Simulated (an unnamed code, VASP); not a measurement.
# AlAs: VASP beside the unnamed code

Aim: how closely do two programs agree when they are given the same cell, functional and k mesh?

Main program and level: unnamed code; plane waves, with VASP 6.6.1 beside it; relaxation of cell and atoms at PBEsol.

### Step 1. Set-up

Symmetry: F-43m, No. 216, cubic system. The conventional cell has a = 5.682 Å, b = 5.682 Å, c = 5.682 Å, α = 90.00°, β = 90.00°, γ = 90.00°. As has 4 Al at 2.46 Å nearest. Nearest to Al lie 4 As at 2.46 Å. Farther neighbours are not listed.

### Step 2. The unnamed code: relaxation of cell and atoms, PBEsol

The unnamed code runs on its default PAW (the set named soft_2) files.

The relaxed volume is the usual yardstick between codes: its relative difference is about their pressure difference at one cell divided by the bulk modulus.

input.yaml reads:

```yaml
crystal:
  lattice:
    - [0.0, 2.8408658369, 2.8408658369]
    - [2.8408658369, 0.0, 2.8408658369]
    - [2.8408658369, 2.8408658369, 0.0]
  atoms:
    - { symbol: As, position: [0.75, 0.75, 0.75] }
    - { symbol: Al, position: [0.0, 0.0, 0.0] }
hamiltonian:
  xc: pbesol
  pseudopotentials: { kind: paw }
kpoints:
  mp_grid: { grid: [8, 8, 8] }
scf:
  occupations: { method: gaussian, width: 0.03 }
relax:
  f_tol: 0.01
  max_steps: 60
  cell: { stress_tol: 0.05 }
output:
  forces: true
  stress: true
  write_density: true
  write_potential: true
  elf: true
  volumetric_format: npy
```

Started as:

```console
$ dft run input.yaml --threads 4 --pin off --max-ram 9216MiB --backend cpu --events-out ev --progress --plain --runs-dir out
```

Numbers of over 12 decimals in the logs are rounded to 6 here.

Log:

```text
Engine: dft, aarch64-unknown-linux-gnu
Pseudopotentials: kind: paw
Pseudopotential: As, paw, valence charge 15, recommended cutoff 420 eV (normal), As.paw
Pseudopotential: Al, paw, valence charge 3, recommended cutoff 420 eV (normal), Al.paw
Functional definition: PBEsol
  exchange = pbesol_x
  correlation = pbesol_c
Crystal: 2 atoms, lattice volume = 45.855 Å³
Basis set: ecut = 420 eV, 893 PW (Γ), exchange–correlation on 54×54×54 points (8 copies of the dense FFT grid, shifted against one another)
Bands: 13, of which v1, the nominal top of the filled ones, is band 9 counted from 1 (8 counted from 0)
Symmetry: 24 space group operations
Space group: F-43m (ITA 216), of the structure as read, at distance tolerance 3.6e-5 Å
k-points: 29 of 512 (time reversal used)
Non-local potential: As, projectors of the file, l = 0: 2, l = 1: 2, l = 2: 3, l = 3: 1
Non-local potential: Al, projectors of the file, l = 0: 2, l = 1: 2, l = 2: 1
PAW form: soft (Blöchl's): semilocal exchange-correlation on the pseudo side does not see the compensation charge
PAW frozen core: As, regenerated for the run's functional, and the local potential with it (the file was generated under x = pbe(κ = 0.804, μ = 0.219515), c = pbe(β = 0.066725))
PAW frozen core: Al, regenerated for the run's functional, and the local potential with it (the file was generated under x = pbe(κ = 0.804, μ = 0.219515), c = pbe(β = 0.066725))
PAW one-centre angular grid: As, 590 points (default); XC on 64 Gauss nodes
PAW one-centre angular grid: Al, 110 points (default); XC on 64 Gauss nodes
Initial density: superposition of atomic densities (neutral atoms: chi_scale 0, normalization atom), corrected by the library's trained network
Initial wavefunctions: pseudopotential atomic-orbital guess
Functional: x = pbesol(κ = 0.804, μ = 0.123457), c = pbesol(β = 0.046)
SCF iter   1: F=—  HF=-5338.443742 eV  |F-HF|=—  |Δ(HF+E_count)|=         —  Δρ=2.76e-3  dr2=6.16e-3  ethr=1.77e-3  ⟨swp⟩=5.8  Hψ=2325  notcnv=0
preconditioner: auto → none  [insulator: Δε(μ)=1.310 eV  Ē_g=9.799 eV  σ=0.030 eV  W_gap=1.00  n_scr=14 (ndim 8)  ℏωp=15.5 eV  f_vac=0.006  D(μ)=0.00/eV (n_scr^D=0)  ε∞_Penn≈3.5]
SCF iter   2: F=—  HF=-5338.441973 eV  |F-HF|=—  |Δ(HF+E_count)|=   1.77e-3  Δρ=1.10e-3  dr2=5.68e-4  ethr=3.42e-5  ⟨swp⟩=2.6  Hψ=829  notcnv=0
SCF iter   3: F=—  HF=-5338.441974 eV  |F-HF|=—  |Δ(HF+E_count)|=   8.83e-7  Δρ=3.48e-4  dr2=5.31e-5  ethr=3.15e-6  ⟨swp⟩=2.0  Hψ=495  notcnv=0
SCF iter   4: F=—  HF=-5338.441953 eV  |F-HF|=—  |Δ(HF+E_count)|=   2.11e-5  Δρ=8.21e-5  dr2=1.72e-6  ethr=2.95e-7  ⟨swp⟩=2.7  Hψ=587  notcnv=0
SCF iter   5: F=—  HF=-5338.441954 eV  |F-HF|=—  |Δ(HF+E_count)|=   8.21e-7  Δρ=1.01e-5  dr2=2.69e-8  ethr=9.55e-9  ⟨swp⟩=2.0  Hψ=621  notcnv=0
SCF iter   6: F=-5338.441953 eV  HF=-5338.441953 eV  |F-HF|=5.97e-9  |Δ(HF+E_count)|=   8.65e-8  Δρ=3.34e-6  dr2=3.32e-9  ethr=1.49e-10  ⟨swp⟩=7.0  Hψ=2039  notcnv=0
SCF 1 converged in 6 iterations: F = -5338.441953 eV  dr2 = 3.32e-9
  greatest PAW one-centre occupation: 0.999 electrons in one spin orbital (limit 2), on the As atom at site 0 (counted from 0), in its partial waves of l = 2
relax step   1: F+E_penalty+E_count = -5338.44195348 eV  Δ(F+E_penalty+E_count) = +0.000e0 eV  max|allowed force component| = 1.099e-16 eV/Å  Δτ_max = 0.0000 Å  P = -0.267 GPa  Ω = 45.855 Å³  (6 SCF iters, dr2 threshold 1.00e-7 eV, accepted)
[...]
relax step   2: F+E_penalty+E_count = -5338.44211972 eV  Δ(F+E_penalty+E_count) = -1.662e-4 eV  max|allowed force component| = 3.310e-17 eV/Å  Δτ_max = 0.0000 Å  P = -0.031 GPa  Ω = 45.704 Å³  energy of the carried Pulay correction = +2.577e-5 eV  (3 SCF iters, dr2 threshold 1.79e-7 eV, accepted)
[...]
relax step   3: F+E_penalty+E_count = -5338.44210366 eV  Δ(F+E_penalty+E_count) = +1.607e-5 eV  max|allowed force component| = 2.378e-17 eV/Å  Δτ_max = 0.0000 Å  P = -0.031 GPa  Ω = 45.704 Å³  stress off target by 3.14e-2 GPa  SCF on the basis re-selected at this cell (its energy is not comparable with the rows above)  (5 SCF iters)
basis re-selected at this cell: Δ(F+E_penalty+E_count) = +1.607e-5 eV, ΔP = -0.000 GPa vs the last step (what re-selecting the basis moved, of the pressure what is left beyond the Pulay correction that the steps carried, after the strain that the cell walked since its last selection, with what the two solves' SCF thresholds leave and, on support functions, any second-order correction that the steps lacked; it is no m [...]
SCF converged after 5 iterations
Free energy (F): -5338.442104 eV
Harris-Foulkes:  -5338.442104 eV  (|F-HF|=5.46e-12)
Internal energy: -5338.442104 eV  (E = F + TS)
E sigma→0 (E₀):  -5338.442104 eV
Fermi energy:    6.860139 eV
--- Per-component energies (eV) ---
  E_band       = -269.886094
  E_kinetic    = 126.519439
  E_local      = -2122.002517  (includes V_loc(G=0)·N_el)
  E_nonlocal   = -657.653709
  E_hartree    = 1132.445333
  E_xc         = -117.923000
  E_vxc        = -108.260068  (∫ρ·V_xc dr)
  E_paw        = -2248.247862  (= ΣΔE_a)
  E_vpaw       = 226.620098  (= ΣTr[D̂ρ^β])
  E_aug_tail   = 0.000005  (compensation charges beyond the density's cutoff)
  E_ewald      = -1452.565360
  E_core_change = 0.985568  (= ΣΔE_core)
  E_smearing   = -0.000000  (= −TS)
  E_closure    = -0.000000  (closes the sum)
  Σ components = -5338.442104   (vs F -5338.442104, Δ=0.00e0)
--- Forces (eV/Å), atoms counted from 1 ---
  atom   1  As     0.00000000     0.00000000    -0.00000000
  atom   2  Al     0.00000000     0.00000000     0.00000000
  max |Σ_I F_I| component: 4.96e-17 eV/Å
--- Stress (GPa, compression-positive) ---
       -0.031387      -0.000000       0.000000
       -0.000000      -0.031387       0.000000
        0.000000       0.000000      -0.031387
  P = ⅓ Tr σ = -0.0314 GPa (-0.314 kbar)
--- Band table (eV; the first three rows and the last of 29) ---
  k-point 0: bands = [... 5 lower, -5.6560, 6.1883, 6.1883, 6.1883, 8.0901, 10.4490, 10.4490, 10.4490]
  k-point 1: bands = [... 5 lower, -5.5045, 4.7456, 6.0286, 6.0286, 8.8704, 10.7286, 10.7286, 10.8200]
  k-point 2: bands = [... 5 lower, -5.0844, 2.7975, 5.7137, 5.7137, 8.7127, 11.0635, 11.0635, 12.5182]
  k-point 28: bands = [... 5 lower, -3.6815, 1.1302, 3.0116, 3.3656, 10.4212, 11.7711, 11.8112, 12.1633]
--- Relaxed structure (2 steps of the walk, 2 accepted, 1 SCFs on fresh bases) ---
  F+E_penalty+E_count = -5338.44210366 eV   max|allowed force component| = 2.378e-17 eV/Å   (the final SCF, on the basis selected at the relaxed cell)
  cell:  # Å, volume = 45.7037 Å³
    - [0, 2.837747, 2.837747]
    - [2.837747, 0, 2.837747]
    - [2.837747, 2.837747, 0]
  atoms:
    - { symbol: As, position: [0.750000, 0.750000, 0.750000] }
    - { symbol: Al, position: [0, 0, 0] }
```

Wall time 2.8 s (4 threads of Arm Neoverse N1, shared host); peak memory 0.33 GiB.

### Step 3. VASP: relaxation of cell and atoms, PBEsol

The same cell, functional, mesh and smearing now go to VASP, with its own data sets and cutoff.

Lines of VASP's logs that name or quote its potential files are left out.

INCAR reads:

```
SYSTEM = AlAs
PREC = Accurate
ENCUT = 520
EDIFF = 1E-07
NELM = 100
ISMEAR = 0
SIGMA = 0.03
LREAL = .FALSE.
ALGO = Normal
GGA = PS
NBANDS = 10
LORBIT = 11
LWAVE = .FALSE.
LCHARG = .FALSE.
KPAR = 4
IBRION = 2
NSW = 50
ISIF = 3
EDIFFG = -0.005
LASPH = .TRUE.
```

POSCAR reads:

```
AlAs
1.0
    0.0000000000      2.8408658369      2.8408658369
    2.8408658369      0.0000000000      2.8408658369
    2.8408658369      2.8408658369      0.0000000000
As Al
1 1
Direct
    0.7500000000      0.7500000000      0.7500000000
    0.0000000000      0.0000000000      0.0000000000
```

KPOINTS reads:

```
Automatic mesh
0
Gamma
8 8 8
0 0 0
```

Potentials, in the order of the species: As and Al (PBE family, release 64).

Started as:

```console
$ mpirun -np 4 vasp_std
```

Log:

```text
[banner, memory and clock lines left out]
running    4 mpi-ranks, on    1 nodes
 distrk:  each k-point on    1 cores,    4 groups
 distr:  one band on    1 cores,    1 groups

 POSCAR found type information on POSCAR AsAl
 POSCAR found :  2 types and       2 ions
|                                                                             |
|               ----> ADVICE to this user running VASP <----                  |
|                                                                             |
|     You enforced a specific xc type in the INCAR file but a different       |
|     [... a line on the potential file left out ...]
|     I HOPE YOU KNOW WHAT YOU ARE DOING!                                     |
|                                                                             |

 LDA part: xc-table for (Slater+PW92), standard interpolation
 POSCAR, INCAR and KPOINTS ok, starting setup
 FFT: planning ... GRIDC
 FFT: planning ... GRID_SOFT
 FFT: planning ... GRID
 WAVECAR not read
 entering main loop
       N       E                     dE             d eps       ncg     rms          rms(c)
DAV:   1     0.142264535614E+02    0.14226E+02   -0.30892E+03   580   0.609E+02
DAV:   2    -0.939821869205E+01   -0.23625E+02   -0.22719E+02   784   0.880E+01
DAV:   3    -0.103226963836E+02   -0.92448E+00   -0.92309E+00   710   0.189E+01
DAV:   4    -0.103299916764E+02   -0.72953E-02   -0.72948E-02   720   0.198E+00
DAV:   5    -0.103301101853E+02   -0.11851E-03   -0.11851E-03   676   0.236E-01    0.324E+00
DAV:   6    -0.101126381338E+02    0.21747E+00   -0.36640E-01   624   0.232E+00    0.184E+00
DAV:   7    -0.100665702557E+02    0.46068E-01   -0.17546E-01   690   0.172E+00    0.650E-01
DAV:   8    -0.100647954831E+02    0.17748E-02   -0.11010E-02   624   0.524E-01    0.911E-02
DAV:   9    -0.100648214133E+02   -0.25930E-04   -0.48503E-04   652   0.129E-01    0.469E-02
DAV:  10    -0.100648707149E+02   -0.49302E-04   -0.62822E-05   658   0.468E-02    0.553E-03
DAV:  11    -0.100648721491E+02   -0.14342E-05   -0.50854E-06   704   0.114E-02    0.524E-03
DAV:  12    -0.100648720844E+02    0.64702E-07   -0.16843E-06   638   0.582E-03    0.319E-03
DAV:  13    -0.100648720932E+02   -0.87983E-08   -0.17380E-07   384   0.201E-03
   1 F= -.10064872E+02 E0= -.10064872E+02  d E =-.100649E+02
 curvature:   0.00 expect dE= 0.000E+00 dE for cont linesearch  0.000E+00
 trial: gam= 0.00000 g(F)=  0.632E-47 g(S)=  0.151E-08 ort = 0.000E+00 (trialstep = 0.100E+01)
 search vector abs. value=  0.161E-08
 reached required accuracy - stopping structural energy minimisation
```

Parts of OUTCAR (step 3):

```text
ion  position               nearest neighbor table
   1  0.750  0.750  0.750-   2 2.46   2 2.46   2 2.46   2 2.46
   2  0.000  0.000  0.000-   1 2.46   1 2.46   1 2.46   1 2.46

  LATTYP: Found a face centered cubic cell.
 ALAT       =     5.6817316738

 Subroutine GETGRP returns: Found 24 space group operations
 (whereof 24 operations were pure point group operations)

The static configuration has the point symmetry T_d .

 Found     29 irreducible k-points:

   k-points           NKPTS =     29   k-points in BZ     NKDIM =     29   number of bands    NBANDS=     10

   dimension x,y,z NGX =    30 NGY =   30 NGZ =   30
   dimension x,y,z NGXF=    60 NGYF=   60 NGZF=   60

   ENCUT  =  520.0 eV  38.22 Ry    6.18 a.u.   7.47  7.47  7.47*2*pi/ulx,y,z

   NELECT =       8.0000    total number of electrons

 k-points in reciprocal lattice and weights: Automatic mesh
   0.00000000  0.00000000  0.00000000       0.002
   0.12500000  0.00000000  0.00000000       0.016
   0.25000000  0.00000000  0.00000000       0.016
   0.37500000  0.00000000  0.00000000       0.016
   0.50000000  0.00000000  0.00000000       0.008
   0.12500000  0.12500000  0.00000000       0.012
   0.25000000  0.12500000  0.00000000       0.047
   0.37500000  0.12500000  0.00000000       0.047
   0.50000000  0.12500000  0.00000000       0.047
[...]
-0.37500000  0.50000000  0.12500000       0.023
  -0.25000000  0.50000000  0.25000000       0.012

 average (electrostatic) potential at core
       1 -49.5133       2 -76.0524

 E-fermi :   3.8701

 k-point     1 :       0.0000    0.0000    0.0000
  band No.  band energies     occupation
      1      -8.1166      2.00000
      2       3.7086      2.00000
      3       3.7086      2.00000
      4       3.7086      2.00000
      5       5.6021      0.00000
      6       7.9528      0.00000
      7       7.9528      0.00000
      8       7.9528      0.00000
      9      12.3589      0.00000
    ...

 k-point     2 :       0.1250    0.0000    0.0000
  band No.  band energies     occupation
      1      -7.9654      2.00000
      2       2.2656      2.00000
      3       3.5486      2.00000
      4       3.5486      2.00000
      5       6.3804      0.00000
      6       8.2324      0.00000
      7       8.2324      0.00000
      8       8.3254      0.00000
      9      12.0543      0.00000
    ...

 k-point     3 :       0.2500    0.0000    0.0000
  band No.  band energies     occupation
      1      -7.5458      2.00000
      2       0.3185      2.00000
      3       3.2334      2.00000
      4       3.2334      2.00000
      5       6.2206      0.00000
      6       8.5679      0.00000
      7       8.5679      0.00000
      8      10.0233      0.00000
      9      11.9428      0.00000
    ...

  Total        0.0001444      0.0001444      0.0001444      0.0000000      0.0000000     -0.0000000
  in kB        0.0050453      0.0050453      0.0050453      0.0000000      0.0000000     -0.0000000
  external PRESSURE =       0.0050453 kB  Pullay stress =       0.0000000 kB

  energy-cutoff  :      520.00
  volume of cell :       45.85
      direct lattice vectors                 reciprocal lattice vectors
     0.000000000  2.840865837  2.840865837    -0.176002680  0.176002680  0.176002680
     2.840865837  0.000000000  2.840865837     0.176002680 -0.176002680  0.176002680
     2.840865837  2.840865837  0.000000000     0.176002680  0.176002680 -0.176002680

 POSITION                                       TOTAL-FORCE (eV/Angst)
 -----------------------------------------------------------------------------------
      4.26130      4.26130      4.26130        -0.000000     -0.000000     -0.000000
      0.00000      0.00000      0.00000         0.000000      0.000000      0.000000
 -----------------------------------------------------------------------------------
    total drift:                                0.000000      0.000000      0.000000

  FREE ENERGIE OF THE ION-ELECTRON SYSTEM (eV)
  ---------------------------------------------------
  free  energy   TOTEN  =       -10.0648720932 eV

  energy  without entropy=      -10.0648720932  energy(sigma->0) =      -10.06487209

 reached required accuracy - stopping structural energy minimisation

 total charge
# of ion       s       p       d       tot
------------------------------------------
    1        1.197   1.674   0.024   2.895
    2        0.402   0.364   0.000   0.766
--------------------------------------------------
tot          1.600   2.038   0.024   3.661

[... 3 further parts left out ...]
```

CONTCAR:

```
AlAs
   1.00000000000000
     0.0000000000000000    2.8408658368999999    2.8408658368999999
     2.8408658368999999    0.0000000000000000    2.8408658368999999
     2.8408658368999999    2.8408658368999999    0.0000000000000000
  As              Al
     1     1
Direct
     0.7500000000000000    0.7500000000000000    0.7500000000000000
     0.0000000000000000    0.0000000000000000    0.0000000000000000
```

### Step 4. Side by side

Known differences besides the PAW data sets themselves: both relaxations stop at a tolerance, which leaves soft axes loose, and VASP keeps its plane-wave basis; the data sets hold 18 valence electrons in the unnamed code (default PAW (the set named soft_2) files) and 8 in VASP; the cutoff is 420 eV in the unnamed code and 520 eV in VASP; the unnamed code makes its cores anew for this functional, VASP keeps those of its PBE data sets; the unnamed code adds a Pulay correction to the stress that steers its cell, VASP none. Total energies have different zeros and are not compared.

Compared:

| quantity | unnamed code | VASP | difference |
| --- | --- | --- | --- |
| volume (Å³) | 45.70 | 45.85 | -0.33 % |
| edge a after relaxation, in the typed setting (Å) | 4.013 | 4.018 | -0.11 % |

The walks stopped with -0.03 GPa left in the unnamed code and 0.00 GPa in VASP; each walk ends within a tolerance, so the volume difference is uncertain by about these residues over the bulk modulus, most in soft cells.

### Step 5. Summary of results

| Item | Value |
| --- | --- |
| difference in volume (relaxation of cell and atoms, PBEsol) | -0.33 % |

The difference in volume is -0.33 % (relaxation of cell and atoms, PBEsol), within the 1.2 % picked in this series as the mark of a large difference, as far as the stopping tolerances let one tell. Differences of this kind measure data sets and numerical settings, not the functional's error against experiment.

[Lines on the potential files, build, host, timing and source positions are cut from VASP's logs without a mark.]

[Logs are printed without paths, hosts, clocks, repeated set-up lines and the standing remarks that a program may print on its own settings, such as how far it seeks lower states.]

[Hosts, paths, dates, database ids (printed as entryN), source tags and the programs' standing remarks are cut or masked in the printed files.]
